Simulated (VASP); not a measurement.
# A VASP study of EuCd2Sb2 (r2SCAN + rVV10 + U): structure first, properties next, part 4 of 11

How well does r2SCAN + rVV10 + U reproduce what experiment finds for EuCd2Sb2? The cell is relaxed first, and properties follow on it. The start is a computed cell from the Materials Project.

VASP 6.6.1, plane waves and PAW; the level of theory is named at each step.

Still holding for the runs below: The cell holds one magnetic atom, so no antiferromagnetic order fits into it. Experiment finds antiferromagnetic order in this phase (below 7.4 K, arxiv:1806.00559), so this ferromagnetic run describes another state.

So far, gap on the k-mesh (eV): step 2 (full relaxation (r2SCAN + rVV10 + U)) 0.202; step 3 (single point with fields (r2SCAN + rVV10 + U)) 0.202.

## Step 4: Band structure (r2SCAN + rVV10 + U)

This step: r2SCAN with rVV10, DFT+U (Eu f 6 eV), spin-polarised from a ferromagnetic start; plane waves and PAW (Eu, Cd, Sb) (VASP 6.6.1).

Levels along the symmetry lines show where the bands peak and cross; KPOINTS_OPT computes them in the converged potential.

Contents of INCAR:

```
SYSTEM = EuCd2Sb2
PREC = Accurate
ENCUT = 450
EDIFF = 1E-06
NELM = 150
ISMEAR = 1
SIGMA = 0.2
LREAL = .FALSE.
ALGO = Normal
METAGGA = R2SCAN
LUSE_VDW = .TRUE.
IVDW_NL = 2
BPARAM = 11.95
CPARAM = 0.0093
LASPH = .TRUE.
NBANDS = 43
ISPIN = 2
MAGMOM = 6.668 -0.009 -0.009 -0.026 -0.026
LDAU = .TRUE.
LDAUTYPE = 2
LDAUL = 3 -1 -1
LDAUU = 6 0 0
LDAUJ = 0 0 0
LDAUPRINT = 1
LMAXMIX = 6
AMIX = 0.2
BMIX = 1E-04
AMIX_MAG = 0.8
BMIX_MAG = 1E-04
LORBIT = 11
LWAVE = .FALSE.
LCHARG = .FALSE.
KPAR = 4
```

Contents of POSCAR:

```
EuCd2Sb2
1.0
    4.7192147267      0.0000000000      0.0000000000
   -2.3596073633      4.0869598392      0.0000000000
    0.0000000000      0.0000000000      7.7228826257
Eu Cd Sb
1 2 2
Direct
    0.0000000000      0.0000000000      0.0000000000
    0.6666666700      0.3333333300      0.3670511780
    0.3333333300      0.6666666700      0.6329488220
    0.6666666700      0.3333333300      0.7531574758
    0.3333333300      0.6666666700      0.2468425242
```

Contents of KPOINTS:

```
Automatic mesh
0
Gamma
6 6 3
0 0 0
```

Contents of KPOINTS_OPT:

```
Line mode
16
Line-mode
Reciprocal
  0.00000000   0.00000000   0.00000000 GAMMA
  0.50000000   0.00000000   0.00000000 M

  0.50000000   0.00000000   0.00000000 M
  0.33333333   0.33333333   0.00000000 K

  0.33333333   0.33333333   0.00000000 K
  0.00000000   0.00000000   0.00000000 GAMMA

  0.00000000   0.00000000   0.00000000 GAMMA
  0.00000000   0.00000000   0.50000000 A

  0.00000000   0.00000000   0.50000000 A
  0.50000000   0.00000000   0.50000000 L

  0.50000000   0.00000000   0.50000000 L
  0.33333333   0.33333333   0.50000000 H

  0.33333333   0.33333333   0.50000000 H
  0.00000000   0.00000000   0.50000000 A

  0.50000000   0.00000000   0.50000000 L
  0.50000000   0.00000000   0.00000000 M

  0.33333333   0.33333333   0.00000000 K
  0.33333333   0.33333333   0.50000000 H
```

Potentials, in the order of the species: Eu, Cd and Sb (PBE family, release 64).

On the command line:

```
> mpirun -np 4 vasp_std
```

The log of the run:

```text
[banner, memory and clock lines left out]
running    4 mpi-ranks, on    1 nodes
 distrk:  each k-point on    1 cores,    4 groups
 distr:  one band on    1 cores,    1 groups

 POSCAR found type information on POSCAR EuCdSb
 POSCAR found :  3 types and       5 ions
 [... a notice as in an earlier step ...]

 [... a notice as in an earlier step ...]

 LDA part: xc-table for (None), standard interpolation
 POSCAR, INCAR and KPOINTS ok, starting setup
 FFT: planning ... GRIDC
 FFT: planning ... GRID_SOFT
 FFT: planning ... GRID
 WAVECAR not read
 entering main loop
       N       E                     dE             d eps       ncg     rms          rms(c)
Total rVV10 correction in eV:      1.6062076    65.9557333
Total rVV10 correction in eV:      1.6062076    65.9557333
Total rVV10 correction in eV:      1.6062076    65.9557333
Total rVV10 correction in eV:      1.6062076    65.9557333
DAV:   1     0.236056459533E+03    0.23606E+03   -0.19080E+04  4396   0.326E+03
DAV:   2    -0.928765943873E+02   -0.32893E+03   -0.29679E+03  4293   0.478E+02
DAV:   3    -0.133221090072E+03   -0.40344E+02   -0.39564E+02  4167   0.117E+02
DAV:   4    -0.137999911480E+03   -0.47788E+01   -0.47414E+01  5685   0.285E+01
DAV:   5    -0.138356197904E+03   -0.35629E+00   -0.35574E+00  5200   0.946E+00    0.671E+01
Total rVV10 correction in eV:      1.6070250    65.9557328
Total rVV10 correction in eV:      1.6070250    65.9557328
Total rVV10 correction in eV:      1.6070250    65.9557328
Total rVV10 correction in eV:      1.6070250    65.9557328
DAV:   6    -0.132014182877E+03    0.63420E+01   -0.11802E+01  4277   0.488E+01    0.380E+01
Total rVV10 correction in eV:      1.6142058    65.9557328
Total rVV10 correction in eV:      1.6142058    65.9557328
Total rVV10 correction in eV:      1.6142058    65.9557328
Total rVV10 correction in eV:      1.6142058    65.9557328
DAV:   7    -0.132231678323E+03   -0.21750E+00   -0.16566E+00  4816   0.105E+01    0.221E+01
Total rVV10 correction in eV:      1.6244537    65.9557328
Total rVV10 correction in eV:      1.6244537    65.9557328
Total rVV10 correction in eV:      1.6244537    65.9557328
Total rVV10 correction in eV:      1.6244537    65.9557328
DAV:   8    -0.132208385826E+03    0.23292E-01   -0.50441E-01  5125   0.113E+01    0.125E+01
Total rVV10 correction in eV:      1.6365998    65.9557328
Total rVV10 correction in eV:      1.6365998    65.9557328
Total rVV10 correction in eV:      1.6365998    65.9557328
Total rVV10 correction in eV:      1.6365998    65.9557328
DAV:   9    -0.132176171303E+03    0.32215E-01   -0.41311E-01  4780   0.116E+01    0.834E+00
Total rVV10 correction in eV:      1.6432624    65.9557328
Total rVV10 correction in eV:      1.6432624    65.9557328
Total rVV10 correction in eV:      1.6432624    65.9557328
Total rVV10 correction in eV:      1.6432624    65.9557328
DAV:  10    -0.132194192246E+03   -0.18021E-01   -0.92715E-02  5064   0.199E+00    0.485E+00
Total rVV10 correction in eV:      1.6437257    65.9557328
Total rVV10 correction in eV:      1.6437257    65.9557328
Total rVV10 correction in eV:      1.6437257    65.9557328
Total rVV10 correction in eV:      1.6437257    65.9557328
DAV:  11    -0.132193095008E+03    0.10972E-02   -0.22694E-02  4786   0.302E+00    0.197E+00
Total rVV10 correction in eV:      1.6445071    65.9557328
Total rVV10 correction in eV:      1.6445071    65.9557328
Total rVV10 correction in eV:      1.6445071    65.9557328
Total rVV10 correction in eV:      1.6445071    65.9557328
DAV:  12    -0.132194781647E+03   -0.16866E-02   -0.47664E-03  5528   0.879E-01    0.926E-01
Total rVV10 correction in eV:      1.6446527    65.9557328
Total rVV10 correction in eV:      1.6446527    65.9557328
Total rVV10 correction in eV:      1.6446527    65.9557328
Total rVV10 correction in eV:      1.6446527    65.9557328
DAV:  13    -0.132195005421E+03   -0.22377E-03   -0.69699E-04  4800   0.197E-01    0.699E-01
Total rVV10 correction in eV:      1.6444273    65.9557328
Total rVV10 correction in eV:      1.6444273    65.9557328
Total rVV10 correction in eV:      1.6444273    65.9557328
Total rVV10 correction in eV:      1.6444273    65.9557328
DAV:  14    -0.132194898028E+03    0.10739E-03   -0.33617E-04  4816   0.202E-01    0.267E-01
Total rVV10 correction in eV:      1.6439557    65.9557328
Total rVV10 correction in eV:      1.6439557    65.9557328
Total rVV10 correction in eV:      1.6439557    65.9557328
Total rVV10 correction in eV:      1.6439557    65.9557328
DAV:  15    -0.132194866959E+03    0.31069E-04   -0.24980E-04  4456   0.136E-01    0.134E-01
Total rVV10 correction in eV:      1.6439502    65.9557328
Total rVV10 correction in eV:      1.6439502    65.9557328
Total rVV10 correction in eV:      1.6439502    65.9557328
Total rVV10 correction in eV:      1.6439502    65.9557328
DAV:  16    -0.132194867206E+03   -0.24736E-06   -0.25089E-05  5208   0.439E-02    0.682E-02
Total rVV10 correction in eV:      1.6440309    65.9557328
Total rVV10 correction in eV:      1.6440309    65.9557328
Total rVV10 correction in eV:      1.6440309    65.9557328
Total rVV10 correction in eV:      1.6440309    65.9557328
DAV:  17    -0.132194864616E+03    0.25906E-05   -0.11976E-05  4722   0.545E-02    0.319E-02
Total rVV10 correction in eV:      1.6440590    65.9557328
Total rVV10 correction in eV:      1.6440590    65.9557328
Total rVV10 correction in eV:      1.6440590    65.9557328
Total rVV10 correction in eV:      1.6440590    65.9557328
DAV:  18    -0.132194864954E+03   -0.33782E-06   -0.69416E-06  4847   0.379E-02
Total rVV10 correction in eV:      1.6440372    65.9557328
Total rVV10 correction in eV:      1.6440372    65.9557328
Total rVV10 correction in eV:      1.6440372    65.9557328
Total rVV10 correction in eV:      1.6440372    65.9557328
Total rVV10 correction in eV:      1.6440479    65.9557328
Total rVV10 correction in eV:      1.6440479    65.9557328
Total rVV10 correction in eV:      1.6440479    65.9557328
Total rVV10 correction in eV:      1.6440479    65.9557328
   1 F= -.13219486E+03 E0= -.13219501E+03  d E =0.423941E-03  mag=     6.9968
 Start KPOINTS_OPT (optional k-point list driver)
k-point batch [1-17\144]
       N       E                     dE             ncg
DAV:   1     0.205457243224E+04   -0.87850E+04     4361
DAV:   2    -0.358687632799E+04   -0.56414E+04     4232
DAV:   3    -0.421875164971E+04   -0.63188E+03     4328
DAV:   4    -0.427503611328E+04   -0.56284E+02     5452
DAV:   5    -0.427914433935E+04   -0.41082E+01     5224
DAV:   6    -0.427976955404E+04   -0.62521E+00     5376
DAV:   7    -0.427982080559E+04   -0.51252E-01     4856
DAV:   8    -0.427983534463E+04   -0.14539E-01     4840
DAV:   9    -0.427983913726E+04   -0.37926E-02     4216
DAV:  10    -0.427983995340E+04   -0.81614E-03     3696
DAV:  11    -0.427984017260E+04   -0.21921E-03     3272
DAV:  12    -0.427984024717E+04   -0.74563E-04     3016
DAV:  13    -0.427984027056E+04   -0.23397E-04     2560
DAV:  14    -0.427984027858E+04   -0.80187E-05     2392
DAV:  15    -0.427984028124E+04   -0.26559E-05     2214
DAV:  16    -0.427984028196E+04   -0.72029E-06     2131
[...]
k-point batch [137-144\144]
       N       E                     dE             ncg
DAV:   1     0.127293093308E+05   -0.98884E+04     2066
DAV:   2     0.100878537214E+05   -0.26415E+04     2004
DAV:   3     0.980640425457E+04   -0.28145E+03     2087
DAV:   4     0.978668773130E+04   -0.19717E+02     2645
DAV:   5     0.978519372336E+04   -0.14940E+01     2538
DAV:   6     0.978502104816E+04   -0.17268E+00     2512
DAV:   7     0.978500066015E+04   -0.20388E-01     2280
DAV:   8     0.978499538228E+04   -0.52779E-02     2224
DAV:   9     0.978499419506E+04   -0.11872E-02     1960
DAV:  10     0.978499390962E+04   -0.28544E-03     1712
DAV:  11     0.978499383710E+04   -0.72517E-04     1632
DAV:  12     0.978499381653E+04   -0.20574E-04     1472
DAV:  13     0.978499380948E+04   -0.70486E-05     1176
DAV:  14     0.978499380749E+04   -0.19870E-05     1120
DAV:  15     0.978499380697E+04   -0.51793E-06      984
```

The job ended after 13 min (4 MPI ranks of Intel Xeon 6975P-C (Granite Rapids), shared host; peak memory 2.7 GiB).

Parts of OUTCAR (step 4):

```text
The static configuration has the point symmetry D_3d.

 Found     17 irreducible k-points:

   k-points           NKPTS =     17   k-points in BZ     NKDIM =     17   number of bands    NBANDS=     43

   NELECT =      51.0000    total number of electrons

atom =   1  type =  1  l = 3

 onsite density matrix

spin component  1

  0.9783  0.0000 -0.0000 -0.0011 -0.0000  0.0000 -0.0000
  0.0000  0.9784 -0.0000 -0.0000  0.0012 -0.0000 -0.0000
 -0.0000 -0.0000  0.9787 -0.0000  0.0000  0.0012  0.0000
 -0.0011 -0.0000 -0.0000  0.9797 -0.0000 -0.0000 -0.0000
 -0.0000  0.0012  0.0000 -0.0000  0.9787  0.0000 -0.0000
  0.0000 -0.0000  0.0012 -0.0000  0.0000  0.9784  0.0000
 -0.0000 -0.0000  0.0000 -0.0000 -0.0000  0.0000  0.9800

spin component  2

  0.0008 -0.0000 -0.0000  0.0007 -0.0000 -0.0000  0.0000
 -0.0000  0.0013  0.0000 -0.0000 -0.0002  0.0000  0.0000
 -0.0000  0.0000  0.0006 -0.0000  0.0000 -0.0002  0.0000
  0.0007 -0.0000 -0.0000  0.0006 -0.0000 -0.0000  0.0000
 -0.0000 -0.0002  0.0000 -0.0000  0.0006 -0.0000 -0.0000
 -0.0000  0.0000 -0.0002 -0.0000 -0.0000  0.0013 -0.0000
  0.0000  0.0000  0.0000  0.0000 -0.0000 -0.0000  0.0004

 occupancies and eigenvectors

  o =  0.0001  v =  0.0000  0.0000  0.0000  0.0000  0.0000  0.0000  0.0000 -0.6573  0.0000 -0.0000  0.7536 -0.0000  0.0000 -0.0000      0.0000  0.0000  0.0000  0.0000  0.0000  0.0000  0.0000  0.0000  0.0000  0.0000  0.0000  0.0000  0.0000  0.0000
  o =  0.0004  v =  0.0000  0.0000  0.0000  0.0000  0.0000  0.0000  0.0000  0.0000 -0.0000  0.0000 -0.0000 -0.0000  0.0000 -1.0000      0.0000  0.0000  0.0000  0.0000  0.0000  0.0000  0.0000  0.0000  0.0000  0.0000  0.0000  0.0000  0.0000  0.0000
  o =  0.0005  v =  0.0000  0.0000  0.0000  0.0000  0.0000  0.0000  0.0000  0.0000 -0.1136  0.8642  0.0000 -0.4352  0.2256  0.0000      0.0000  0.0000  0.0000  0.0000  0.0000  0.0000  0.0000  0.0000  0.0000  0.0000  0.0000  0.0000  0.0000  0.0000
  o =  0.0005  v =  0.0000  0.0000  0.0000  0.0000  0.0000  0.0000  0.0000 -0.0000 -0.2256 -0.4352 -0.0000 -0.8642 -0.1136  0.0000      0.0000  0.0000  0.0000  0.0000  0.0000  0.0000  0.0000  0.0000  0.0000  0.0000  0.0000  0.0000  0.0000  0.0000
  o =  0.0014  v =  0.0000  0.0000  0.0000  0.0000  0.0000  0.0000  0.0000  0.7536  0.0000 -0.0000  0.6573 -0.0000  0.0000  0.0000      0.0000  0.0000  0.0000  0.0000  0.0000  0.0000  0.0000  0.0000  0.0000  0.0000  0.0000  0.0000  0.0000  0.0000
  o =  0.0014  v =  0.0000  0.0000  0.0000  0.0000  0.0000  0.0000  0.0000 -0.0000 -0.3500 -0.2355 -0.0000  0.0914  0.9021 -0.0000      0.0000  0.0000  0.0000  0.0000  0.0000  0.0000  0.0000  0.0000  0.0000  0.0000  0.0000  0.0000  0.0000  0.0000
  o =  0.0014  v =  0.0000  0.0000  0.0000  0.0000  0.0000  0.0000  0.0000 -0.0000  0.9021 -0.0914 -0.0000 -0.2355  0.3500  0.0000      0.0000  0.0000  0.0000  0.0000  0.0000  0.0000  0.0000  0.0000  0.0000  0.0000  0.0000  0.0000  0.0000  0.0000
  o =  0.9773  v =  0.0000  0.3368  0.6010 -0.0000 -0.3087 -0.6558 -0.0000  0.0000  0.0000  0.0000  0.0000  0.0000  0.0000  0.0000      0.0000  0.0000  0.0000  0.0000  0.0000  0.0000  0.0000  0.0000  0.0000  0.0000  0.0000  0.0000  0.0000  0.0000
  o =  0.9773  v =  0.0000 -0.6558  0.3087 -0.0000  0.6010 -0.3368  0.0000  0.0000  0.0000  0.0000  0.0000  0.0000  0.0000  0.0000      0.0000  0.0000  0.0000  0.0000  0.0000  0.0000  0.0000  0.0000  0.0000  0.0000  0.0000  0.0000  0.0000  0.0000
  o =  0.9777  v = -0.8821 -0.0000 -0.0000 -0.4711 -0.0000 -0.0000 -0.0000  0.0000  0.0000  0.0000  0.0000  0.0000  0.0000  0.0000      0.0000  0.0000  0.0000  0.0000  0.0000  0.0000  0.0000  0.0000  0.0000  0.0000  0.0000  0.0000  0.0000  0.0000
  o =  0.9798  v =  0.0000  0.3087 -0.6558 -0.0000  0.3368 -0.6010  0.0000  0.0000  0.0000  0.0000  0.0000  0.0000  0.0000  0.0000      0.0000  0.0000  0.0000  0.0000  0.0000  0.0000  0.0000  0.0000  0.0000  0.0000  0.0000  0.0000  0.0000  0.0000
  o =  0.9798  v =  0.0000 -0.6010 -0.3368 -0.0000 -0.6558 -0.3087 -0.0000  0.0000  0.0000  0.0000  0.0000  0.0000  0.0000  0.0000      0.0000  0.0000  0.0000  0.0000  0.0000  0.0000  0.0000  0.0000  0.0000  0.0000  0.0000  0.0000  0.0000  0.0000
  o =  0.9800  v = -0.0000 -0.0000  0.0000  0.0000 -0.0000  0.0000  1.0000  0.0000  0.0000  0.0000  0.0000  0.0000  0.0000  0.0000      0.0000  0.0000  0.0000  0.0000  0.0000  0.0000  0.0000  0.0000  0.0000  0.0000  0.0000  0.0000  0.0000  0.0000
  o =  0.9803  v = -0.4711 -0.0000 -0.0000  0.8821 -0.0000 -0.0000 -0.0000  0.0000  0.0000  0.0000  0.0000  0.0000  0.0000  0.0000      0.0000  0.0000  0.0000  0.0000  0.0000  0.0000  0.0000  0.0000  0.0000  0.0000  0.0000  0.0000  0.0000  0.0000

 E-fermi :   4.1003

 spin component 1
 k-point     1 :       0.0000    0.0000    0.0000
  band No.  band energies     occupation
    ...
     25       2.3525      1.00000
     26       2.3525      1.00000
     27       3.9243      1.00780
     28       4.0038      0.86040
     29       4.0038      0.86040
     30       4.2993     -0.02460
     31       4.8938     -0.00000
     32       5.6924     -0.00000
     33       5.9740     -0.00000
     34       5.9740     -0.00000
    ...

 k-point     2 :       0.1667    0.0000    0.0000
  band No.  band energies     occupation
    ...
     25       2.2406      1.00000
     26       2.3725      1.00000
     27       2.5490      1.00000
     28       3.4053      1.00001
     29       3.4896      1.00007
     30       5.0493     -0.00000
     31       5.4314     -0.00000
     32       6.1064     -0.00000
     33       6.7234     -0.00000
     34       6.7457     -0.00000
    ...

 k-point     3 :       0.3333    0.0000    0.0000
  band No.  band energies     occupation
    ...
     25       2.2406      1.00000
     26       2.2602      1.00000
     27       2.3616      1.00000
     28       2.5456      1.00000
     29       2.6894      1.00000
     30       4.6498     -0.00036
     31       6.0142     -0.00000
     32       6.6614     -0.00000
     33       7.1041     -0.00000
     34       7.2573     -0.00000
    ...

 k-point     4 :       0.5000   -0.0000    0.0000
  band No.  band energies     occupation
    ...
     25       2.2369      1.00000
     26       2.2459      1.00000
     27       2.2883      1.00000
     28       2.3219      1.00000
     29       2.4025      1.00000
     30       4.3532     -0.03523
     31       6.2552     -0.00000
     32       6.3522     -0.00000
     33       7.8087     -0.00000
     34       7.8341     -0.00000
    ...

  Total       -0.0522632     -0.0522632     -0.0375523     -0.0000000      0.0000000      0.0000000
  in kB       -0.5621560     -0.5621560     -0.4039221     -0.0000000      0.0000000      0.0000000
  external PRESSURE =      -0.5094114 kB  Pullay stress =       0.0000000 kB

 POSITION                                       TOTAL-FORCE (eV/Angst)
 -----------------------------------------------------------------------------------
      0.00000      0.00000      0.00000         0.000000      0.000000      0.000000
      2.35961      1.36232      2.83469         0.000000     -0.000000      0.003203
     -0.00000      2.72464      4.88819        -0.000000      0.000000     -0.003203
      2.35961      1.36232      5.81655         0.000000     -0.000000      0.006319
     -0.00000      2.72464      1.90634         0.000000      0.000000     -0.006319
 -----------------------------------------------------------------------------------
    total drift:                                0.000000      0.000000      0.000000

  FREE ENERGIE OF THE ION-ELECTRON SYSTEM (eV)
  ---------------------------------------------------
  free  energy   TOTEN  =      -132.1948649536 eV

  energy  without entropy=     -132.1952888945  energy(sigma->0) =     -132.19500627

[... 9 parts as in an earlier step ...]

[... 9 further parts left out ...]
```

Spin-orbit coupling is off here; with elements this heavy it splits and shifts levels by tenths of an eV or more.

Numbers from this step:

- bands: 43
- pressure: -0.05094 GPa
- least gap on mesh and path: 0.1997 eV
- least direct gap on mesh and path: 0.2719 eV
- conduction bottom at k: 0, 0, 0.2333
- least direct gap at k: 0, 0, 0.06667

Spin up. The electronic bands at the labelled points (eV, zero at the valence-band top; v1 is the highest filled band, c1 the lowest empty one):

```csv
point,v4,v3,v2,v1,c1,c2,c3,c4
Γ,-1.65,-0.08,0.00,0.00,0.30,0.89,1.69,1.97
0.47 of the way,-1.67,-1.63,-0.92,-0.92,0.98,1.67,2.43,2.78
M,-1.76,-1.72,-1.68,-1.60,0.35,2.25,2.35,3.81
0.53 of the way,-1.75,-1.75,-1.74,-1.68,1.70,2.23,2.27,2.89
K,-1.77,-1.74,-1.74,-1.71,1.98,2.33,2.33,3.30
0.47 of the way,-1.73,-1.70,-1.62,-0.96,1.42,2.21,2.43,2.85
Γ,-1.65,-0.08,0.00,0.00,0.30,0.89,1.69,1.97
0.47 of the way,-1.51,-1.04,-0.28,-0.28,0.20,1.48,2.04,2.04
A,-1.25,-1.25,-0.68,-0.68,0.21,1.55,2.00,2.00
0.53 of the way,-1.69,-1.67,-1.51,-1.01,1.10,1.41,2.19,2.59
L,-1.77,-1.75,-1.09,-1.00,0.77,1.35,1.43,2.04
0.47 of the way,-1.76,-1.74,-1.59,-1.22,1.08,1.67,2.28,2.43
H,-1.75,-1.74,-1.61,-1.61,1.54,1.54,2.87,3.59
0.47 of the way,-1.69,-1.63,-1.52,-1.50,1.23,1.69,2.32,2.92
A,-1.25,-1.25,-0.68,-0.68,0.21,1.55,2.00,2.00
jump to L,-1.77,-1.75,-1.09,-1.00,0.77,1.35,1.43,2.04
0.47 of the way,-1.77,-1.75,-1.48,-1.26,0.59,1.51,2.03,2.82
M,-1.76,-1.72,-1.68,-1.60,0.35,2.25,2.35,3.81
jump to K,-1.77,-1.74,-1.74,-1.71,1.98,2.33,2.33,3.30
0.47 of the way,-1.76,-1.73,-1.71,-1.71,1.97,1.97,2.38,3.49
H,-1.75,-1.74,-1.61,-1.61,1.54,1.54,2.87,3.59
```

Of the projections kept (Eu, Cd, Sb), the largest for each band there; the rest of the weight can lie on other orbitals:

```csv
point,v4,v3,v2,v1,c1,c2,c3,c4
Γ,Sb 0.64,Sb 0.49,Sb 0.68,Sb 0.68,Cd 0.56,Sb 0.59,Eu 0.68,Eu 0.69
M,Eu 1.00,Eu 0.99,Sb 0.65,Eu 0.93,Cd 0.53,Eu 0.42,Sb 0.51,Eu 0.95
K,Eu 1.00,Eu 0.99,Eu 0.99,Eu 0.97,Eu 0.50,Eu 0.39,Eu 0.39,Eu 0.72
Γ,Sb 0.64,Sb 0.49,Sb 0.68,Sb 0.68,Cd 0.56,Sb 0.59,Eu 0.68,Eu 0.69
A,Sb 0.65,Sb 0.65,Sb 0.51,Sb 0.51,Cd 0.68,Cd 0.53,Eu 0.75,Eu 0.75
L,Eu 1.00,Eu 1.00,Eu 0.46,Sb 0.46,Eu 0.64,Cd 0.72,Cd 0.41,Cd 0.52
```

(Continued in part 5 of 11.)

[Lines on the potential files, build, host, timing and source positions are cut from VASP's logs without a mark.]

[Logs are printed without paths, hosts, clocks, repeated set-up lines and the standing remarks that a program may print on its own settings, such as how far it seeks lower states.]

[Hosts, paths, dates, database ids (printed as entryN), source tags and the programs' standing remarks are cut or masked in the printed files.]

[A measured line is paired with the nearest computed mode of its activity, which favours agreement.]

[In band tables of VASP the shares of atoms and orbitals are scaled to a sum of 1 inside the atoms' spheres.]
